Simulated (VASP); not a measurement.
# ZrTi (P4/mmm) in VASP: a series of runs

ZrTi is run at these levels: r2SCAN; tasks: single point.

Everything below comes from runs of VASP 6.6.1. Logs are shortened: lines on timing, memory, paths and dates and some standing lists are left out, and cuts for length are marked.

**1. The cell of the first run**

The structure is tetragonal, space group P4/mmm (No. 123). Conventional cell: a = 3.027 Å, b = 3.027 Å, c = 4.083 Å, α = 90.00°, β = 90.00°, γ = 90.00°. Within 3.9 Å of Zr (site symmetry 4/mmm) lie 8 Ti at 2.96 Å and 4 Zr at 3.03 Å. Ti (site symmetry 4/mmm) has 8 Zr at 2.96 Å and 4 Ti at 3.03 Å within 3.9 Å.

**2. Single point, r2SCAN**

File POSCAR:

```
ZrTi
1.0
    3.0266332089      0.0000000000      0.0000000000
    0.0000000000      3.0266332089      0.0000000000
    0.0000000000      0.0000000000      4.0826993341
Zr Ti
1 1
Direct
    0.5000000000      0.5000000000      0.5000000000
    0.0000000000      0.0000000000      0.0000000000
```

File INCAR.step1:

```
  ALGO = Normal
  EDIFF = 1E-4
  ENCUT = 520
  GGA = PE
  ISMEAR = -1
  LASPH = True
  LCHARG = False
  LREAL = False
  LWAVE = True
  NBANDS = 19
  NELM = 60
  PREC = Accurate
  SIGMA = 0.1
```

File INCAR.step2:

```
  ALGO = Normal
  EDIFF = 1E-6
  ENCUT = 520
  ISIF = 2
  ISMEAR = -1
  ISTART = 1
  LASPH = True
  LCHARG = False
  LMIXTAU = True
  LREAL = False
  LWAVE = False
  METAGGA = R2SCAN
  NBANDS = 19
  NELM = 60
  PREC = Accurate
  SIGMA = 0.1
```

File KPOINTS:

```
k-points
0
Gamma
  9 9 7
```

Potentials or basis: VASP PAW PBE potentials, release 64 (Zr_sv, Ti_sv).

Launch:

```console
cat potpaw_PBE.64/Zr_sv/POTCAR potpaw_PBE.64/Ti_sv/POTCAR > POTCAR
cp INCAR.step1 INCAR
mpirun -np 1 vasp_std > vasp.out
cp INCAR.step2 INCAR
mpirun -np 1 vasp_std > vasp.out
```

OUTCAR:

```text
EDIFF = 1E-6
   ENCUT = 520
   ISIF = 2
   ISMEAR = -1
   ISTART = 1
   LASPH = True
   LREAL = False
   METAGGA = R2SCAN
   NELM = 60
   PREC = Accurate

 ion  position               nearest neighbor table
   1  0.500  0.500  0.500-   2 2.96   2 2.96   2 2.96   2 2.96   2 2.96   2 2.96   2 2.96   2 2.96

   2  0.000  0.000  0.000-   1 2.96   1 2.96   1 2.96   1 2.96   1 2.96   1 2.96   1 2.96   1 2.96

  LATTYP: Found a simple tetragonal cell.
 ALAT       =     3.0266332089
 C/A-ratio  =     1.3489243831

  Lattice vectors:

 A1 = (   3.0266332089,   0.0000000000,   0.0000000000)
 A2 = (   0.0000000000,   3.0266332089,   0.0000000000)
 A3 = (   0.0000000000,   0.0000000000,   4.0826993341)

Analysis of symmetry for initial positions (statically):
=====================================================================
 Subroutine PRICEL returns:
 Original cell was already a primitive cell.

 Routine SETGRP: Setting up the symmetry group for a
 simple tetragonal supercell.

 Subroutine GETGRP returns: Found 16 space group operations
 (whereof 16 operations were pure point group operations)
 out of a pool of 16 trial point group operations.

The static configuration has the point symmetry D_4h.

Analysis of symmetry for dynamics (positions and initial velocities):
=====================================================================
 Subroutine PRICEL returns:
 Original cell was already a primitive cell.

 Routine SETGRP: Setting up the symmetry group for a
 simple tetragonal supercell.

 Subroutine GETGRP returns: Found 16 space group operations
 (whereof 16 operations were pure point group operations)
 out of a pool of 16 trial point group operations.

The dynamic configuration has the point symmetry D_4h.

 Subroutine INISYM returns: Found 16 space group operations
 (whereof 16 operations are pure point group operations),
 and found     1 'primitive' translations

----------------------------------------------------------------------------------------

                                     Primitive cell

  volume of cell :      37.3996

  direct lattice vectors                    reciprocal lattice vectors
     3.026633209  0.000000000  0.000000000     0.330400128  0.000000000  0.000000000
     0.000000000  3.026633209  0.000000000     0.000000000  0.330400128  0.000000000
     0.000000000  0.000000000  4.082699334     0.000000000  0.000000000  0.244935989

  length of vectors
     3.026633209  3.026633209  4.082699334     0.330400128  0.330400128  0.244935989

  position of ions in fractional coordinates (direct lattice)
     0.500000000  0.500000000  0.500000000
     0.000000000  0.000000000  0.000000000

  ion indices of the primitive-cell ions
   primitive index   ion index
                 1           1
                 2           2

----------------------------------------------------------------------------------------

 KPOINTS: k-points

Automatic generation of k-mesh.
 Grid dimensions read from file:
 generate k-points for:    9    9    7

 Generating k-lattice:

  Cartesian coordinates                     Fractional coordinates (reciprocal lattice)
     0.036711125  0.000000000  0.000000000     0.111111111  0.000000000  0.000000000
     0.000000000  0.036711125  0.000000000     0.000000000  0.111111111  0.000000000
     0.000000000  0.000000000  0.034990856     0.000000000  0.000000000  0.142857143

  Length of vectors
     0.036711125  0.036711125  0.034990856

  Shift w.r.t. Gamma in fractional coordinates (k-lattice)
     0.000000000  0.000000000  0.000000000

 Subroutine IBZKPT returns following result:
 ===========================================

 Found     60 irreducible k-points:

 Following reciprocal coordinates:
            Coordinates               Weight
  0.000000  0.000000  0.000000      1.000000
  0.111111  0.000000  0.000000      4.000000
  0.222222  0.000000  0.000000      4.000000
  0.333333  0.000000  0.000000      4.000000
  0.444444  0.000000  0.000000      4.000000
  0.111111  0.111111  0.000000      4.000000
[... 16 lines left out ...]
  0.333333  0.111111  0.142857     16.000000
  0.444444  0.111111  0.142857     16.000000
 [... further k-points ...]
   k-points           NKPTS =     60   k-points in BZ     NKDIM =     60   number of bands    NBANDS=     19
   number of dos      NEDOS =    301   number of ions     NIONS =      2
   total plane-waves  NPLWV =  17280
   dimension x,y,z NGX =    24 NGY =   24 NGZ =   30
   dimension x,y,z NGXF=    48 NGYF=   48 NGZF=   60
   ions per type =               1   1
   NGX,Y,Z   is equivalent  to a cutoff of  13.18, 13.18, 12.22 a.u.
   NGXF,Y,Z  is equivalent  to a cutoff of  26.37, 26.37, 24.43 a.u.
 SYSTEM =  unknown system
   PREC   = accura    normal or accurate (medium, high low for compatibility)
   ISTART =      1    job   : 0-new  1-cont  2-samecut
   ICHARG =      0    charge: 1-file 2-atom 10-const
   ISPIN  =      1    spin polarized calculation?
   LNONCOLLINEAR =      F non collinear calculations
   LSORBIT =      F    spin-orbit coupling
   LASPH  =      T    aspherical Exc in radial PAW
   ENCUT  =  520.0 eV  38.22 Ry    6.18 a.u.   5.63  5.63  7.59*2*pi/ulx,y,z
   NELM   =     60;   NELMIN=  2; NELMDL=  0     # of ELM steps
   EDIFF  = 0.1E-05   stopping-criterion for ELM
   LREAL  =      F    real-space projection
   EDIFFG = 0.1E-04   stopping-criterion for IOM
   NSW    =      0    number of steps for IOM
   IBRION =     -1    ionic relax: 0-MD 1-quasi-New 2-CG
   NFREE  =      0    steps in history (QN), initial steepest desc. (CG)
   ISIF   =      2    stress and relaxation
   ISYM   =      2    0-nonsym 1-usesym 2-fastsym
   POTIM  = 0.5000    time-step for ionic-motion
   TEBEG  =    0.0;   TEEND  =   0.0 temperature during run
   PSTRESS=    0.0 pullay stress
   NELECT =      24.0000    total number of electrons
   NUPDOWN=      -1.0000    fix difference up-down
   EMIN   =  10.00;   EMAX   =-10.00  energy-range for DOS
   EFERMI =   0.00;   METHOD = LEGACY
   ISMEAR =    -1;   SIGMA  =   0.10  broadening in eV -4-tet -1-fermi 0-gaus
   EFERMI_NEDOS =   21; number of points for ismear=-14 and -15
   IALGO  =     38    algorithm
   IMIX   =      4    mixing-type and parameters
     AMIX     =   0.40;   BMIX     =  1.00
     AMIX_MAG =   1.60;   BMIX_MAG =  1.00
  volume/ion in A,a.u.               =      18.70       126.19
  Fermi-wavevector in a.u.,A,eV,Ry     =   1.412070  2.668426 27.129227  1.993942
  Thomas-Fermi vector in A             =   2.533857
   LORBIT       =      0    0 simple, 1 ext, 2 COOP (PROOUT), +10 PAW based schemes
   METAGGA = R2SCAN    functional components
   LHFCALC =     F    Hartree Fock is set to
   AEXX    =    0.0000 exact exchange contribution
   IVDW    =     0    specifies the selected vdW correction
   LEPSILON=     F    determine dielectric tensor
   LRPA    =     F    only Hartree local field effects (RPA)
 non-spin polarized calculation
  energy-cutoff  :      520.00
  volume of cell :       37.40
 maximum number of plane-waves:      1025
 NGX is ok and might be reduce to    24
   NGX = 11   NGY = 11   NGZ = 15

 number of electron      24.0000004 magnetization

 Free energy of the ion-electron system (eV)
  ---------------------------------------------------
  ext. energy  EPLUGINS =         0.00000000
  ---------------------------------------------------
  free energy    TOTEN  =       -35.44652389 eV

  energy without entropy =      -35.35243627  energy(sigma->0) =      -35.39948008

 E-fermi :   9.5655     XC(G=0): -12.5857

 val. band max:        9.5601075830   @ k =   0.4444   0.4444   0.4286
 cond. band min:       9.5727224689   @ k =   0.4444   0.2222   0.4286
 fundamental gap:      0.0126148859
 Fermi energy:         9.5654870609

 k-point     1 :       0.0000    0.0000    0.0000
  band No.  band energies     occupation
      1     -49.4906      2.00000
      2     -40.3139      2.00000
      3     -24.7770      2.00000
      4     -24.5637      2.00000
      5     -24.5637      2.00000
      6     -17.6838      2.00000
[... 11 lines left out ...]
     18      15.1884      0.00000
     19      15.1884      0.00000

 k-point     2 :       0.1111    0.0000    0.0000
  band No.  band energies     occupation
      1     -49.4872      2.00000
      2     -40.3025      2.00000
      3     -24.7711      2.00000
      4     -24.5946      2.00000
      5     -24.5605      2.00000
      6     -17.6763      2.00000
[... 11 lines left out ...]
     18      14.8383      0.00000
     19      15.0649      0.00000

 k-point     3 :       0.2222    0.0000    0.0000
  band No.  band energies     occupation
      1     -49.4787      2.00000
      2     -40.2734      2.00000
      3     -24.7560      2.00000
      4     -24.6722      2.00000
      5     -24.5526      2.00000
      6     -17.6762      2.00000
[... 11 lines left out ...]
     18      13.7220      0.00000
     19      14.7194      0.00000

 k-point     4 :       0.3333    0.0000    0.0000
  band No.  band energies     occupation
      1     -49.4691      2.00000
      2     -40.2401      2.00000
      3     -24.7594      2.00000
      4     -24.7388      2.00000
      5     -24.5435      2.00000
      6     -17.9920      2.00000
[... 11 lines left out ...]
     18      13.6967      0.00000
     19      14.2402      0.00000

 k-point     5 :       0.4444    0.0000    0.0000
  band No.  band energies     occupation
      1     -49.4628      2.00000
      2     -40.2182      2.00000
      3     -24.8157      2.00000
      4     -24.7276      2.00000
      5     -24.5375      2.00000
      6     -18.1910      2.00000
[... 11 lines left out ...]
     18      13.8311      0.00000
     19      14.0413      0.00000
[... 334 lines left out ...]
      2     -40.2913      2.00000
      3     -24.7640      2.00000
      4     -24.5915      2.00000
      5     -24.5912      2.00000
      6     -17.6855      2.00000
[... 11 lines left out ...]
     18      14.2565      0.00000
     19      14.5998      0.00000

 k-point    22 :       0.2222    0.1111    0.1429
  band No.  band energies     occupation
      1     -49.4753      2.00000
      2     -40.2619      2.00000
      3     -24.7521      2.00000
      4     -24.6701      2.00000
      5     -24.5836      2.00000
      6     -17.6720      2.00000
[... 11 lines left out ...]
     18      13.4578      0.00000
     19      14.5966      0.00000

 k-point    23 :       0.3333    0.1111    0.1429
  band No.  band energies     occupation
      1     -49.4657      2.00000
      2     -40.2282      2.00000
      3     -24.7605      2.00000
      4     -24.7369      2.00000
      5     -24.5748      2.00000
      6     -17.9695      2.00000
[... 11 lines left out ...]
     18      13.5956      0.00000
     19      14.4944      0.00000

 k-point    24 :       0.4444    0.1111    0.1429
  band No.  band energies     occupation
      1     -49.4595      2.00000
      2     -40.2060      2.00000
      3     -24.8169      2.00000
      4     -24.7291      2.00000
      5     -24.5690      2.00000
      6     -18.1639      2.00000
[... 11 lines left out ...]
     18      14.0017      0.00000
     19      14.4035      0.00000

 [... further k-points ...]
[... 5 lines left out ...]
  --------------------------------------------------------------------------------------
  -------------------------------------------------------------------------------------
  Total        2.3234205      2.3234205      2.2143968      0.0000000      0.0000000      0.0000000
  in kB       99.5339897     99.5339897     94.8634777      0.0000000      0.0000000      0.0000000
  external PRESSURE =      97.9771523 kB  Pullay stress =       0.0000000 kB

 VOLUME and BASIS-vectors are now :
 -----------------------------------------------------------------------------
  energy-cutoff  :      520.00
  volume of cell :       37.40
      direct lattice vectors                 reciprocal lattice vectors
     3.026633209  0.000000000  0.000000000     0.330400128  0.000000000  0.000000000
     0.000000000  3.026633209  0.000000000     0.000000000  0.330400128  0.000000000
     0.000000000  0.000000000  4.082699334     0.000000000  0.000000000  0.244935989

 POSITION                                       TOTAL-FORCE (eV/Angst)
 -----------------------------------------------------------------------------------
      1.51332      1.51332      2.04135         0.000000      0.000000      0.000000
      0.00000      0.00000      0.00000         0.000000      0.000000      0.000000
 -----------------------------------------------------------------------------------
    total drift:                                0.000000      0.000000     -0.000000

  FREE ENERGIE OF THE ION-ELECTRON SYSTEM (eV)
  ---------------------------------------------------
  free  energy   TOTEN  =       -35.4465238900 eV

  energy  without entropy=      -35.3524362693  energy(sigma->0) =      -35.39948008
```

Wall time 54 s (1 thread of Intel Xeon 6975P-C (Granite Rapids), shared host); peak memory 0.17 GiB.

What came out:

```
Free energy            : -35.4465 eV
Pressure               : 9.8 GPa
Band gap on the k mesh : zero (band 12 reaches 10.54 eV, above the bottom of band 13 at 9.10 eV)
```

Stress tensor (GPa, compression positive):
```
9.95 0.00 0.00
0.00 9.95 0.00
0.00 0.00 9.49
```

Caveat: the PAW data sets were made with another functional, which shifts forces and pressure a little.

[end of part 1 of 2]
